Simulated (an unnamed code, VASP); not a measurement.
# Be31C17 (C_Be) in two plane-wave programs, part 2 of 2

Aim: how closely do two programs agree when they are given the same cell, functional and k mesh? The cell is taken from a series of runs on this material, whose earlier steps may have relaxed, scaled, displaced or heated it; both programs get it as it stands.

VASP 6.6.1 and the unnamed code.

So far. Step 2 (VASP: single point, PBE0): The run ends at a pressure of -2.56 GPa, with forces up to 0.075 eV/Å.

In doubt: a hybrid run on one k-point, which bears on gaps, levels and energies.

## (3) the unnamed code: single point, PBE0

Level of this step: the unnamed code beside VASP: Kohn-Sham DFT, plane waves, PBE0 (unnamed code).

The unnamed code runs on its default PAW (the set named soft_2) files.

The same cell, functional, mesh and smearing now go to the unnamed code.

The input, input.yaml:

```yaml
crystal:
  checkpoint: "../q0.relax_smeared.run"
  host: checkpoint
basis:
  ecutwfc: 420
  xc_grid: 2
hamiltonian:
  xc: pbe0
kpoints:
  mp_grid: { grid: [1, 1, 1] }
scf:
  occupations: { method: fermi_dirac, width: 0.01 }
  max_iter: 60
output:
  forces: true
  charged_corrections:
    epsilon: 6.91
    static_epsilon: 13.71
    defect_position: [0.25, 0.5, 0.5]
  eigenvalues: true
  eigenstates: { localisation: true }
  populations: true
checkpoint:
  read: "../q0.relax_smeared.run"
  write: "../q0.hyb.run"
  compress: false
  write_wavefunctions: false
  write_every: 100000
```

Run with:

```bash
$ dft run input.yaml --threads 4 --pin off --max-ram 9420MiB --backend cpu --events-out ev --progress --plain --runs-dir out
```

Numbers of over 12 decimals in the logs are rounded to 6 here.

Output:

```text
Warning: checkpoint.read: hamiltonian.xc differs: saved pbe, current pbe0; the SCF iterates under this deck's functional from the saved state
crystal.checkpoint: the structure is that of <dir>, a `relax` run, at its step 12: its result, under pbe at a charge of 0 e; 48 atoms read, 0 with a starting moment; this deck's functional is pbe0; crystal.structure_sha256 for this input is
Engine: dft, aarch64-unknown-linux-gnu
Pseudopotentials: kind: paw
Pseudopotential: Be, paw, valence charge 2, recommended cutoff 420 eV (normal), Be.paw
Pseudopotential: C, paw, valence charge 4, recommended cutoff 420 eV (normal), C.paw
Functional definition: PBE0
  parameter a = 0.25
  parameter kappa = 0.804
  parameter beta = 0.066725
  exchange = (1 - a)*pbe_x(kappa = kappa, mu = beta*pi^2/3) + a*exact_x
  correlation = pbe_c(beta = beta)
Crystal: 48 atoms, lattice volume = 324.370 Å³
Basis set: ecut = 420 eV, 6363 PW (Γ), exchange–correlation on 108×108×108 points (8 copies of the dense FFT grid, shifted against one another)
Bands: 113, of which v1, the nominal top of the filled ones, is band 65 counted from 1 (64 counted from 0)
Symmetry: 1 space group operations
Space group: P1 (ITA 1), of the structure as read, at distance tolerance 6.9e-5 Å
k-points: 1
Non-local potential: Be, projectors of the file, l = 0: 2, l = 1: 2, l = 2: 1
Non-local potential: C, projectors of the file, l = 0: 2, l = 1: 2, l = 2: 1
PAW form: soft (Blöchl's): semilocal exchange-correlation on the pseudo side does not see the compensation charge
PAW frozen core: Be, regenerated for the run's functional, and the local potential with it (the file was generated under x = pbe(κ = 0.804, μ = 0.219515), c = pbe(β = 0.066725))
PAW frozen core: C, regenerated for the run's functional, and the local potential with it (the file was generated under x = pbe(κ = 0.804, μ = 0.219515), c = pbe(β = 0.066725))
PAW one-centre angular grid: Be, 110 points (default); XC on 64 Gauss nodes
PAW one-centre angular grid: C, 110 points (default); XC on 64 Gauss nodes
Initial density: read from a saved state, or passed on in memory by an earlier SCF of this step, an earlier step, the calling program or the single point that the run made first
Initial wavefunctions: pseudopotential atomic-orbital guess
Functional: x = pbe(κ = 0.804, μ = 0.219515), c = pbe(β = 0.066725), warm-up for x = 0.75 pbe(κ = 0.804, μ = 0.219515) + 0.25 exact, c = pbe(β = 0.066725)
iter 1 solved again at ethr=1.62e-7 eV; its pass at ethr=1.00e-1 eV (dr2=2.11e-4 eV) is discarded
SCF iter   1: F=—  HF=-7143.679969 eV  |F-HF|=—  |Δ(HF+E_count)|=         —  Δρ=1.51e-4  dr2=4.51e-5  ethr=1.62e-7  ⟨swp⟩=14.0  Hψ=1227  notcnv=0
preconditioner: auto → none  [insulator: Δε(μ)=0.767 eV  Ē_g=13.017 eV  σ=0.010 eV  W_gap=1.00  n_scr=78 (ndim 8)  ℏωp=23.5 eV  f_vac=0.000  D(μ)=0.00/eV (n_scr^D=0)]
SCF iter   2: F=-7143.679950 eV  HF=-7143.679955 eV  |F-HF|=4.42e-6  |Δ(HF+E_count)|=   1.45e-5  Δρ=6.66e-5  dr2=8.69e-6  ethr=3.47e-8  ⟨swp⟩=2.0  Hψ=178  notcnv=0
SCF 1 stopped early in 2 iterations: F = -7143.679950 eV  dr2 = 8.69e-6
  greatest PAW one-centre occupation: 0.639 electrons in one spin orbital (limit 2), on the C atom at site 43 (counted from 0), in its partial waves of l = 0
Initial density: handed on by an earlier stage of this run
Initial wavefunctions: those handed on with the density
Functional: x = 0.75 pbe(κ = 0.804, μ = 0.219515) + 0.25 exact, c = pbe(β = 0.066725)
Exchange kernel: α = 0.2500, full range, Wigner–Seitz truncation, v(0) = 1636.9047 eV·Å³, q-mesh 1×1×1, nearest image of the exchange supercell L = 7.50 Å, pair-density grid 30×30×30, without the augmentation charges, whose exchange is taken in its separable form (sized by the pseudopotential files, 45×45×45 at the most)
Frozen-core exchange: fock
SCF iter   1: F=—  HF=-7151.711070 eV  |F-HF|=—  |Δ(HF+E_count)|=         —  Δρ=5.49e-3  dr2=5.11e-2  ethr=6.69e-8  ⟨swp⟩=11.0  Hψ=768  notcnv=0
preconditioner: auto → none  [insulator: Δε(μ)=2.161 eV  Ē_g=15.670 eV  σ=0.010 eV  W_gap=1.00  n_scr=78 (ndim 8)  ℏωp=23.5 eV  f_vac=0.000  D(μ)=0.00/eV (n_scr^D=0)]
SCF iter   2: F=—  HF=-7151.692488 eV  |F-HF|=—  |Δ(HF+E_count)|=   1.86e-2  Δρ=2.46e-3  dr2=1.49e-2  ethr=6.69e-8  ⟨swp⟩=5.0  Hψ=390  notcnv=0
SCF iter   3: F=—  HF=-7151.733562 eV  |F-HF|=—  |Δ(HF+E_count)|=   4.11e-2  Δρ=1.20e-3  dr2=8.76e-3  ethr=6.69e-8  ⟨swp⟩=5.0  Hψ=447  notcnv=0
SCF iter   4: F=—  HF=-7151.733682 eV  |F-HF|=—  |Δ(HF+E_count)|=   1.20e-4  Δρ=1.04e-3  dr2=1.10e-2  ethr=6.69e-8  ⟨swp⟩=5.0  Hψ=417  notcnv=0
SCF iter   5: F=—  HF=-7151.731509 eV  |F-HF|=—  |Δ(HF+E_count)|=   2.17e-3  Δρ=3.80e-4  dr2=1.45e-3  ethr=6.69e-8  ⟨swp⟩=4.0  Hψ=321  notcnv=0
SCF iter   6: F=—  HF=-7151.731222 eV  |F-HF|=—  |Δ(HF+E_count)|=   2.87e-4  Δρ=9.63e-5  dr2=3.63e-4  ethr=6.69e-8  ⟨swp⟩=4.0  Hψ=257  notcnv=0
SCF iter   7: F=—  HF=-7151.732361 eV  |F-HF|=—  |Δ(HF+E_count)|=   1.14e-3  Δρ=1.54e-4  dr2=1.52e-4  ethr=4.99e-8  ⟨swp⟩=4.0  Hψ=289  notcnv=0
SCF iter   8: F=—  HF=-7151.732481 eV  |F-HF|=—  |Δ(HF+E_count)|=   1.20e-4  Δρ=9.40e-5  dr2=4.25e-5  ethr=4.99e-8  ⟨swp⟩=4.0  Hψ=212  notcnv=0
iter 9 solved again at ethr=2.34e-9 eV; its pass at ethr=2.55e-8 eV (dr2=3.04e-6 eV) is discarded
[...]
greatest PAW one-centre occupation: 0.641 electrons in one spin orbital (limit 2), on the C atom at site 43 (counted from 0), in its partial waves of l = 0
hybrid outer 1: dexx = +5.074e-2 eV, tail = 2.07e-5 eV
Exchange kernel: α = 0.2500, full range, Wigner–Seitz truncation, v(0) = 1636.9047 eV·Å³, q-mesh 1×1×1, nearest image of the exchange supercell L = 7.50 Å, pair-density grid 30×30×30, without the augmentation charges, whose exchange is taken in its separable form (sized by the pseudopotential files, 45×45×45 at the most)
Frozen-core exchange: fock
SCF iter   1: F=—  HF=-7151.732592 eV  |F-HF|=—  |Δ(HF+E_count)|=         —  Δρ=2.47e-5  dr2=2.74e-6  ethr=7.97e-8  ⟨swp⟩=7.0  Hψ=314  notcnv=0
preconditioner: auto → none  [insulator: Δε(μ)=2.187 eV  Ē_g=15.672 eV  σ=0.010 eV  W_gap=1.00  n_scr=78 (ndim 8)  ℏωp=23.5 eV  f_vac=0.000  D(μ)=0.00/eV (n_scr^D=0)]
SCF iter   2: F=—  HF=-7151.732592 eV  |F-HF|=—  |Δ(HF+E_count)|=   6.43e-7  Δρ=7.32e-6  dr2=2.50e-7  ethr=2.04e-9  ⟨swp⟩=5.0  Hψ=215  notcnv=0
SCF iter   3: F=—  HF=-7151.732592 eV  |F-HF|=—  |Δ(HF+E_count)|=   7.70e-8  Δρ=4.43e-6  dr2=4.13e-8  ethr=1.72e-10  ⟨swp⟩=6.0  Hψ=270  notcnv=0  defer=1
SCF iter   4: F=-7151.732592 eV  HF=-7151.732592 eV  |F-HF|=2.50e-9  |Δ(HF+E_count)|=   6.01e-9  Δρ=2.41e-6  dr2=9.19e-9  ethr=2.90e-11  ⟨swp⟩=6.0  Hψ=243  notcnv=0  defer=1
SCF 3 converged in 4 iterations: F = -7151.732592 eV  dr2 = 9.19e-9
  Residual-converged pass: ⟨swp⟩=3.0  Hψ=179  notcnv=0  max |occ|·‖R‖ = 2.1e-6 eV (tolerance 2.2e-6 eV)  dr2=9.10e-9  dr2_onsite=2.25e-10  max |Δocc| = 0.0e0
hybrid outer 2: dexx = +3.156e-7 eV, tail = 2.04e-8 eV, Δε = 1.24e-3 eV (about 5.30e-5 eV left of the loop's levels), ΔF = 1.10e-3 eV/Å (tail 2.90e-4)
WARN: the filled states extend beyond the cell (their overlap across the Brillouin zone is 0.312, against 0 in a metal and nearly 1 for localised states). With one k-point a hybrid's gap, moments and forces can then be wrong. Use a denser k-mesh, or a larger cell for a defect
hybrid SCF converged: 2 outer / 13 inner (+2 warm-up), last move |dexx| = 3.16e-7 eV, tail = 2.04e-8 eV
Stability not checked: this state was not tested for a lower state beside it, because the functional holds exact exchange (a hybrid, or Hartree-Fock), whose exchange loop this test does not read (fock_operator; see scf.lower_state_search)
Free energy (F): -7151.732592 eV
Frozen-core exchange: fock
Harris-Foulkes:  -7151.732592 eV  (|F-HF|=2.50e-9)
Internal energy: -7151.732592 eV  (E = F + TS)
E sigma→0 (E₀):  -7151.732592 eV
Fermi energy:    10.443315 eV
--- Per-component energies (eV) ---
  E_band       = 203.745612
  E_kinetic    = 2236.079797
  E_local      = -1552.153311  (includes V_loc(G=0)·N_el)
  E_nonlocal   = 571.893016
  E_hartree    = 501.231782
  E_xc         = -1134.041322
  E_vxc        = -1318.736620  (∫ρ·V_xc dr)
  E_exx        = -295.789043  (= α·E_x^exact, valence–valence)
  E_paw        = -3565.983903  (= ΣΔE_a)
  E_vpaw       = -144.220745  (= ΣTr[D̂ρ^β])
  E_aug_tail   = 0.000122  (compensation charges beyond the density's cutoff)
  E_ewald      = -3912.410136
  E_core_change = -0.559590  (= ΣΔE_core)
  E_smearing   = -0.000000  (= −TS)
  E_closure    = -0.000004  (closes the sum)
  Σ components = -7151.732592   (vs F -7151.732592, Δ=0.00e0)
--- Forces (eV/Å), atoms counted from 1 ---
  atom   1  Be     0.02939380     0.01263251     0.02864316
  atom   2  Be     0.02906418     0.02927264     0.01279033
  atom   3  Be    -0.02946569     0.04449541    -0.02034993
  atom   4  Be    -0.02850951    -0.02060974     0.04462164
  atom   5  Be     0.04331821     0.00921415     0.00892562
  atom   6  Be     0.04572435    -0.02954252    -0.02043811
  atom   7  C     -0.05495451    -0.05269098    -0.04940847
  atom   8  Be     0.04527577    -0.02071656    -0.03046858
  atom   9  Be    -0.00382606     0.04347850     0.00061288
  atom  10  Be    -0.02028491    -0.02977694     0.04367892
  atom  11  Be    -0.02133193     0.04320986    -0.02986753
  atom  12  Be    -0.00380069     0.00030599     0.04475823
  atom  13  Be     0.01113082     0.01031456     0.04512965
  atom  14  Be     0.01234771     0.02878517     0.02864084
  atom  15  Be     0.01088002     0.04394097     0.00861758
  atom  16  Be     0.04597968    -0.00283122    -0.00210019
  atom  17  Be     0.02243809    -0.01171277     0.01699076
  atom  18  Be    -0.02689064    -0.02560561     0.04073651
  atom  19  Be    -0.02770681     0.04005833    -0.02690966
  atom  20  Be     0.02196534     0.01817258    -0.01056841
  atom  21  Be    -0.03418864    -0.03582757    -0.03161073
  atom  22  Be     0.04230598    -0.02729045    -0.02771929
  atom  23  Be    -0.03321486    -0.03172281    -0.03539441
  atom  24  Be    -0.06242219     0.00441987     0.00394111
[...]
atom  41  C      0.02350876     0.00420056     0.00997677
  atom  42  C      0.03940413    -0.01687451    -0.01829489
  atom  43  C      0.02567239     0.01162630     0.00283653
  atom  44  C      0.00036379     0.00119706     0.00227842
  atom  45  C     -0.01708364    -0.01559630    -0.03968676
  atom  46  C     -0.01757575    -0.04042285    -0.01525148
  atom  47  C      0.00219415     0.00884888     0.02363125
  atom  48  C      0.00243236     0.02373763     0.00856010
  max |Σ_I F_I| component: 6.40e-6 eV/Å
--- Band table (eV) ---
  k-point 0: bands = [... 61 lower, 8.0012, 8.5193, 8.5196, 9.3534, 11.5401, 11.5403, 12.0975, 14.1470, ... 44 higher]
--- Löwdin populations: 48 sites ---
  site symbol       q [e]
     0     Be      0.5584
     1     Be      0.5584
     2     Be      0.5680
     3     Be      0.5679
     4     Be      0.5626
     5     Be      0.5680
     6      C      4.4355
     7     Be      0.5680
     8     Be      0.5524
     9     Be      0.5680
    10     Be      0.5680
    11     Be      0.5524
    12     Be      0.5626
    13     Be      0.5584
    14     Be      0.5626
    15     Be      0.5524
    16     Be      0.5548
    17     Be      0.5342
    18     Be      0.5342
    19     Be      0.5548
    20     Be      0.5663
    21     Be      0.5343
    22     Be      0.5663
    23     Be      0.5548
[...]
40      C      6.3096
    41      C      6.3008
    42      C      6.3096
    43      C      6.3506
    44      C      6.3206
    45      C      6.3206
    46      C      6.3097
    47      C      6.3097
  spilling = 0.069831 (of n_electrons = 130.000000)
```

It took 12 s on 4 threads of Arm Neoverse V1, shared host; peak memory 0.73 GiB.

In the SCF lines HF is the Harris–Foulkes energy and dr2 the Hartree energy of the density residual, in eV; the loop may stop once dr2 is under the threshold and the program's other checks hold. Hψ counts applications of the Hamiltonian.

## (4) Comparison

Known differences besides the potentials themselves: exact exchange at q = 0 is treated differently, which shows on coarse meshes; VASP keeps PBE cores, the unnamed code makes them for the functional; the cutoff is 420 eV in the unnamed code and 520 eV in VASP (PREC = Accurate, projectors in real space); VASP takes a coarser grid for exact exchange (PRECFOCK = Fast). Total energies have different zeros and are not compared.

Both answers:

```csv
quantity,unnamed code,VASP,difference
gap on the k mesh (eV),2.187,2.390,-0.203
```

Forces on 9 of the 48 atoms, those with the largest forces and the largest differences (eV/Å; atoms numbered as in POSCAR):

```csv
atom,"unnamed code x, y, z","VASP x, y, z"
Be17,"-0.027, -0.026, 0.041","-0.017, -0.015, 0.019"
Be21,"0.042, -0.027, -0.028","0.021, -0.017, -0.018"
Be23,"-0.062, 0.004, 0.004","-0.042, 0.004, 0.002"
Be26,"0.004, -0.063, 0.002","0.003, -0.042, 0.000"
Be27,"0.004, 0.002, -0.061","0.002, 0.001, -0.041"
C32,"-0.055, -0.053, -0.049","-0.024, -0.020, -0.024"
C35,"-0.040, 0.027, 0.025","-0.058, 0.027, 0.029"
C38,"0.026, -0.041, 0.023","0.028, -0.058, 0.027"
C39,"0.027, 0.026, -0.042","0.032, 0.029, -0.061"
```

The forces differ by 10 meV/Å r.m.s., which is 47.9 % of the r.m.s. force of 0.021 eV/Å (both taken over all components). A gap on the mesh is an upper bound, since the band edges may lie between its points.

## (5) Results

```json
{"difference in gap on the k mesh (single point, PBE0)": "-0.20 eV", "r.m.s. force difference (single point, PBE0)": "10 meV/Å"}
```

What this shows: The difference in gap on the k mesh is -0.20 eV (single point, PBE0), beyond the 0.08 eV picked in this series as the mark of a large difference. What causes the difference of the single point, PBE0 pair stays open here. Such differences can come from data sets, numerical settings and the points named under the comparisons, not from the functional's error against experiment.

[Lines on the potential files, build, host, timing and source positions are cut from VASP's logs without a mark.]

[Logs are printed without paths, hosts, clocks, repeated set-up lines and the standing remarks that a program may print on its own settings, such as how far it seeks lower states.]

[Hosts, paths, dates, database ids (printed as entryN), source tags and the programs' standing remarks are cut or masked in the printed files.]

[VASP runs that did not converge can be left out without a line of their own.]
